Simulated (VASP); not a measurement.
# Sn3Bi (Fm-3m) in VASP: a series of runs

The runs below take Sn3Bi through single point, with r2SCAN.

All numbers are computed with VASP 6.6.1; they aren't measurements. Logs are shortened: lines on timing, memory, paths and dates and some standing lists are left out, and cuts for length are marked.

## 1. The cell of the first run

The structure is cubic, space group Fm-3m (No. 225). The conventional cell has a = 7.680 Å, b = 7.680 Å, c = 7.680 Å, α = 90.00°, β = 90.00°, γ = 90.00°. Sn (site symmetry m-3m) has 8 Sn at 3.33 Å and 6 Bi at 3.84 Å within 4.4 Å. Sn (site symmetry -43m) has 10 Sn at 3.33 to 3.84 Å and 4 Bi at 3.33 Å within 4.4 Å. Bi (site symmetry m-3m) has 14 Sn at 3.33 to 3.84 Å within 4.4 Å.

## 2. Single point, r2SCAN

Contents of POSCAR:

```
Sn3Bi
1.0
    0.0000000000      3.8400511402      3.8400511402
    3.8400511402      0.0000000000      3.8400511402
    3.8400511402      3.8400511402      0.0000000000
Sn Bi
3 1
Direct
    0.0000000000      0.0000000000      0.0000000000
    0.2500000000      0.2500000000      0.2500000000
    0.7500000000      0.7500000000      0.7500000000
    0.5000000000      0.5000000000      0.5000000000
```

Contents of INCAR.step1:

```
PREC     = Accurate       # precision mode
ENCUT    = 520            # plane-wave cutoff, eV
ISMEAR   = 0              # smearing method
SIGMA    = 0.1            # smearing width, eV
LREAL    = False          # projectors in reciprocal space
LASPH    = True           # aspherical terms in the spheres
NELM     = 100            # most SCF steps
NBANDS   = 36             # bands
GGA      = PE             # functional
ALGO     = Normal         # electronic algorithm
EDIFF    = 1E-4           # SCF threshold, eV
LWAVE    = True           # write WAVECAR
LCHARG   = False          # write CHGCAR
```

Contents of INCAR.step2:

```
PREC     = Accurate       # precision mode
ENCUT    = 520            # plane-wave cutoff, eV
EDIFF    = 1E-7           # SCF threshold, eV
ISMEAR   = 0              # smearing method
SIGMA    = 0.1            # smearing width, eV
LREAL    = False          # projectors in reciprocal space
LASPH    = True           # aspherical terms in the spheres
NELM     = 100            # most SCF steps
ALGO     = Normal         # electronic algorithm
ISIF     = 2              # what is computed and relaxed
LWAVE    = False          # write WAVECAR
LCHARG   = False          # write CHGCAR
METAGGA  = R2SCAN         # meta-GGA
LMIXTAU  = True         
NBANDS   = 36             # bands
ISTART   = 1
```

Contents of KPOINTS:

```
Automatic mesh
0
Gamma
  10 10 10
```

Potentials or basis: VASP PAW PBE potentials, release 64 (Sn_d, Bi_d).

On the command line:

```bash
> cat potpaw_PBE.64/Sn_d/POTCAR potpaw_PBE.64/Bi_d/POTCAR > POTCAR
> cp INCAR.step1 INCAR
> mpirun -np 1 vasp_std > vasp.out
> cp INCAR.step2 INCAR
> mpirun -np 1 vasp_std > vasp.out
```

OUTCAR:

```text
PREC = Accurate
   ENCUT = 520
   EDIFF = 1E-7
   ISMEAR = 0
   LREAL = False
   LASPH = True
   NELM = 100
   ISIF = 2
   METAGGA = R2SCAN
   ISTART = 1

 ion  position               nearest neighbor table
   1  0.000  0.000  0.000-   3 3.33   3 3.33   3 3.33   2 3.33   3 3.33   2 3.33   2 3.33   2 3.33
                             4 3.84   4 3.84   4 3.84   4 3.84   4 3.84   4 3.84
   2  0.250  0.250  0.250-   1 3.33   1 3.33   1 3.33   1 3.33   4 3.33   4 3.33   4 3.33   4 3.33

   3  0.750  0.750  0.750-   4 3.33   4 3.33   4 3.33   1 3.33   4 3.33   1 3.33   1 3.33   1 3.33

   4  0.500  0.500  0.500-   2 3.33   2 3.33   2 3.33   2 3.33   3 3.33   3 3.33   3 3.33   3 3.33
                             1 3.84   1 3.84   1 3.84   1 3.84   1 3.84   1 3.84

  LATTYP: Found a face centered cubic cell.
 ALAT       =     7.6801022804

  Lattice vectors:

 A1 = (   0.0000000000,   3.8400511402,   3.8400511402)
 A2 = (   3.8400511402,   0.0000000000,   3.8400511402)
 A3 = (   3.8400511402,   3.8400511402,   0.0000000000)

Analysis of symmetry for initial positions (statically):
=====================================================================
 Subroutine PRICEL returns:
 Original cell was already a primitive cell.

 Routine SETGRP: Setting up the symmetry group for a
 face centered cubic supercell.

 Subroutine GETGRP returns: Found 48 space group operations
 (whereof 48 operations were pure point group operations)
 out of a pool of 48 trial point group operations.

The static configuration has the point symmetry O_h .

Analysis of symmetry for dynamics (positions and initial velocities):
=====================================================================
 Subroutine PRICEL returns:
 Original cell was already a primitive cell.

 Routine SETGRP: Setting up the symmetry group for a
 face centered cubic supercell.

 Subroutine GETGRP returns: Found 48 space group operations
 (whereof 48 operations were pure point group operations)
 out of a pool of 48 trial point group operations.

The dynamic configuration has the point symmetry O_h .

 Subroutine INISYM returns: Found 48 space group operations
 (whereof 48 operations are pure point group operations),
 and found     1 'primitive' translations

----------------------------------------------------------------------------------------

                                     Primitive cell

  volume of cell :     113.2507

  direct lattice vectors                    reciprocal lattice vectors
     0.000000000  3.840051140  3.840051140    -0.130206599  0.130206599  0.130206599
     3.840051140  0.000000000  3.840051140     0.130206599 -0.130206599  0.130206599
     3.840051140  3.840051140  0.000000000     0.130206599  0.130206599 -0.130206599

  length of vectors
     5.430652403  5.430652403  5.430652403     0.225524445  0.225524445  0.225524445

  position of ions in fractional coordinates (direct lattice)
     0.000000000  0.000000000  0.000000000
     0.250000000  0.250000000  0.250000000
     0.750000000  0.750000000  0.750000000
     0.500000000  0.500000000  0.500000000

  ion indices of the primitive-cell ions
   primitive index   ion index
                 1           1
                 2           2
                 3           3
                 4           4

----------------------------------------------------------------------------------------

 KPOINTS: Automatic mesh

Automatic generation of k-mesh.
 Grid dimensions read from file:
 generate k-points for:   10   10   10

 Generating k-lattice:

  Cartesian coordinates                     Fractional coordinates (reciprocal lattice)
    -0.013020660  0.013020660  0.013020660     0.100000000  0.000000000  0.000000000
     0.013020660 -0.013020660  0.013020660     0.000000000  0.100000000  0.000000000
     0.013020660  0.013020660 -0.013020660     0.000000000  0.000000000  0.100000000

  Length of vectors
     0.022552445  0.022552445  0.022552445

  Shift w.r.t. Gamma in fractional coordinates (k-lattice)
     0.000000000  0.000000000  0.000000000

 Subroutine IBZKPT returns following result:
 ===========================================

 Found     47 irreducible k-points:

 Following reciprocal coordinates:
            Coordinates               Weight
  0.000000  0.000000  0.000000      1.000000
  0.100000  0.000000  0.000000      8.000000
  0.200000  0.000000  0.000000      8.000000
  0.300000  0.000000  0.000000      8.000000
  0.400000  0.000000  0.000000      8.000000
  0.500000  0.000000  0.000000      4.000000
[... 16 lines left out ...]
  0.300000  0.300000  0.000000      6.000000
  0.400000  0.300000  0.000000     24.000000
 [... further k-points ...]
   k-points           NKPTS =     47   k-points in BZ     NKDIM =     47   number of bands    NBANDS=     36
   number of dos      NEDOS =    301   number of ions     NIONS =      4
   total plane-waves  NPLWV =  64000
   dimension x,y,z NGX =    40 NGY =   40 NGZ =   40
   dimension x,y,z NGXF=    80 NGYF=   80 NGZF=   80
   ions per type =               3   1
   NGX,Y,Z   is equivalent  to a cutoff of  12.25, 12.25, 12.25 a.u.
   NGXF,Y,Z  is equivalent  to a cutoff of  24.49, 24.49, 24.49 a.u.
 SYSTEM =  unknown system
   PREC   = accura    normal or accurate (medium, high low for compatibility)
   ISTART =      1    job   : 0-new  1-cont  2-samecut
   ICHARG =      0    charge: 1-file 2-atom 10-const
   ISPIN  =      1    spin polarized calculation?
   LNONCOLLINEAR =      F non collinear calculations
   LSORBIT =      F    spin-orbit coupling
   LASPH  =      T    aspherical Exc in radial PAW
   ENCUT  =  520.0 eV  38.22 Ry    6.18 a.u.  10.10 10.10 10.10*2*pi/ulx,y,z
   NELM   =    100;   NELMIN=  2; NELMDL=  0     # of ELM steps
   EDIFF  = 0.1E-06   stopping-criterion for ELM
   LREAL  =      F    real-space projection
   EDIFFG = 0.1E-05   stopping-criterion for IOM
   NSW    =      0    number of steps for IOM
   IBRION =     -1    ionic relax: 0-MD 1-quasi-New 2-CG
   NFREE  =      0    steps in history (QN), initial steepest desc. (CG)
   ISIF   =      2    stress and relaxation
   ISYM   =      2    0-nonsym 1-usesym 2-fastsym
   POTIM  = 0.5000    time-step for ionic-motion
   TEBEG  =    0.0;   TEEND  =   0.0 temperature during run
   PSTRESS=    0.0 pullay stress
   NELECT =      57.0000    total number of electrons
   NUPDOWN=      -1.0000    fix difference up-down
   EMIN   =  10.00;   EMAX   =-10.00  energy-range for DOS
   EFERMI =   0.00;   METHOD = LEGACY
   ISMEAR =     0;   SIGMA  =   0.10  broadening in eV -4-tet -1-fermi 0-gaus
   EFERMI_NEDOS =   21; number of points for ismear=-14 and -15
   IALGO  =     38    algorithm
   IMIX   =      4    mixing-type and parameters
     AMIX     =   0.40;   BMIX     =  1.00
     AMIX_MAG =   1.60;   BMIX_MAG =  1.00
  volume/ion in A,a.u.               =      28.31       191.06
  Fermi-wavevector in a.u.,A,eV,Ry     =   1.302225  2.460849 23.072632  1.695791
  Thomas-Fermi vector in A             =   2.433307
   LORBIT       =      0    0 simple, 1 ext, 2 COOP (PROOUT), +10 PAW based schemes
   METAGGA = R2SCAN    functional components
   LHFCALC =     F    Hartree Fock is set to
   AEXX    =    0.0000 exact exchange contribution
   IVDW    =     0    specifies the selected vdW correction
   LEPSILON=     F    determine dielectric tensor
   LRPA    =     F    only Hartree local field effects (RPA)
 non-spin polarized calculation
 Gauss-broadening in eV      SIGMA  =   0.10
  energy-cutoff  :      520.00
  volume of cell :      113.25
 maximum number of plane-waves:      3071
   NGX = 21   NGY = 21   NGZ = 21

 number of electron      56.9999969 magnetization

 Free energy of the ion-electron system (eV)
  ---------------------------------------------------
  ext. energy  EPLUGINS =         0.00000000
  ---------------------------------------------------
  free energy    TOTEN  =      -131.74835981 eV

  energy without entropy =     -131.74106259  energy(sigma->0) =     -131.74471120

 E-fermi :   7.9212     XC(G=0): -11.1735

 val. band max:        7.8685978732   @ k =  -0.4000   0.2000   0.0000
 cond. band min:       7.9465478055   @ k =  -0.2000   0.2000   0.0000
 fundamental gap:      0.0779499323
 Fermi energy:         7.9211532609

 k-point     1 :       0.0000    0.0000    0.0000
  band No.  band energies     occupation
      1     -15.7154      2.00000
      2     -15.7154      2.00000
      3     -15.7154      2.00000
      4     -15.7008      2.00000
      5     -15.7008      2.00000
      6     -14.3137      2.00000
[... 28 lines left out ...]
     35      12.0645      0.00000
     36      15.4895      0.00000

 k-point     2 :       0.1000    0.0000    0.0000
  band No.  band energies     occupation
      1     -15.7155      2.00000
      2     -15.7155      2.00000
      3     -15.7154      2.00000
      4     -15.7006      2.00000
      5     -15.7006      2.00000
      6     -14.3120      2.00000
[... 28 lines left out ...]
     35      12.3760      0.00000
     36      14.7128      0.00000

 k-point     3 :       0.2000    0.0000    0.0000
  band No.  band energies     occupation
      1     -15.7157      2.00000
      2     -15.7157      2.00000
      3     -15.7152      2.00000
      4     -15.6999      2.00000
      5     -15.6999      2.00000
      6     -14.3166      2.00000
[... 28 lines left out ...]
     35      13.2064      0.00000
     36      13.2064      0.00000

 k-point     4 :       0.3000    0.0000    0.0000
  band No.  band energies     occupation
      1     -15.7159      2.00000
      2     -15.7159      2.00000
      3     -15.7149      2.00000
      4     -15.6992      2.00000
      5     -15.6992      2.00000
      6     -14.3227      2.00000
[... 28 lines left out ...]
     35      13.5190      0.00000
     36      13.5190      0.00000

 k-point     5 :       0.4000    0.0000    0.0000
  band No.  band energies     occupation
      1     -15.7160      2.00000
      2     -15.7160      2.00000
      3     -15.7146      2.00000
      4     -15.6986      2.00000
      5     -15.6986      2.00000
      6     -14.3273      2.00000
[... 655 lines left out ...]
 k-point    22 :      -0.2000    0.2000    0.0000
  band No.  band energies     occupation
      1     -15.7159      2.00000
      2     -15.7157      2.00000
      3     -15.7150      2.00000
      4     -15.6991      2.00000
      5     -15.6989      2.00000
      6     -14.3292      2.00000
[... 28 lines left out ...]
     35      13.3624      0.00000
     36      14.2421      0.00000

 k-point    23 :       0.3000    0.3000    0.0000
  band No.  band energies     occupation
      1     -15.7160      2.00000
      2     -15.7160      2.00000
      3     -15.7148      2.00000
      4     -15.6995      2.00000
      5     -15.6986      2.00000
      6     -14.3288      2.00000
[... 28 lines left out ...]
     35      12.6029      0.00000
     36      12.6030      0.00000

 k-point    24 :       0.4000    0.3000    0.0000
  band No.  band energies     occupation
      1     -15.7162      2.00000
      2     -15.7161      2.00000
      3     -15.7147      2.00000
      4     -15.6994      2.00000
      5     -15.6981      2.00000
      6     -14.3292      2.00000
[... 28 lines left out ...]
     35      11.8427      0.00000
     36      12.6944      0.00000

 [... further k-points ...]
[... 5 lines left out ...]
  --------------------------------------------------------------------------------------
  -------------------------------------------------------------------------------------
  Total       -0.0149851     -0.0149851     -0.0149851     -0.0000000     -0.0000000      0.0000000
  in kB       -0.2119965     -0.2119965     -0.2119965     -0.0000000     -0.0000000      0.0000000
  external PRESSURE =      -0.2119965 kB  Pullay stress =       0.0000000 kB

 VOLUME and BASIS-vectors are now :
 -----------------------------------------------------------------------------
  energy-cutoff  :      520.00
  volume of cell :      113.25
      direct lattice vectors                 reciprocal lattice vectors
     0.000000000  3.840051140  3.840051140    -0.130206599  0.130206599  0.130206599
     3.840051140  0.000000000  3.840051140     0.130206599 -0.130206599  0.130206599
     3.840051140  3.840051140  0.000000000     0.130206599  0.130206599 -0.130206599

 POSITION                                       TOTAL-FORCE (eV/Angst)
 -----------------------------------------------------------------------------------
      0.00000      0.00000      0.00000         0.000000      0.000000      0.000000
      1.92003      1.92003      1.92003        -0.000000     -0.000000     -0.000000
      5.76008      5.76008      5.76008         0.000000      0.000000      0.000000
      3.84005      3.84005      3.84005         0.000000      0.000000      0.000000
 -----------------------------------------------------------------------------------
    total drift:                               -0.000000      0.000000      0.000000

  FREE ENERGIE OF THE ION-ELECTRON SYSTEM (eV)
  ---------------------------------------------------
  free  energy   TOTEN  =      -131.7483598060 eV

  energy  without entropy=     -131.7410625945  energy(sigma->0) =     -131.74471120
```

Run time: 25 min. Hardware: 1 thread of Oxide Virtual Turin-like, shared host; peak memory 0.32 GiB.

Results:

* Free energy: -131.7484 eV
* Pressure: 0.0 GPa
* Band gap on the k mesh: zero (an odd number of electrons rules out a gap without spin polarisation)

Levels at points of the mesh, in eV from the Fermi level:
| k point | band 27 | band 28 | band 29 | band 30 | band 31 | band 32 |
| --- | --- | --- | --- | --- | --- | --- |
| (0.00, 0.00, 0.00) | -2.15 | -1.50 | -1.50 | -1.50 | -0.83 | -0.83 |
| (0.50, 0.00, 0.00) | -2.37 | -2.37 | 0.23 | 0.32 | 2.80 | 2.80 |
| (0.50, 0.50, 0.00) | 1.34 | 1.50 | 1.75 | 1.75 | 2.35 | 2.35 |

Caveat: the PAW data sets were made with another functional, which shifts forces and pressure a little; spin-orbit coupling is left out, which moves the levels of the heavy elements.

(Continued in part 2 of 2.)
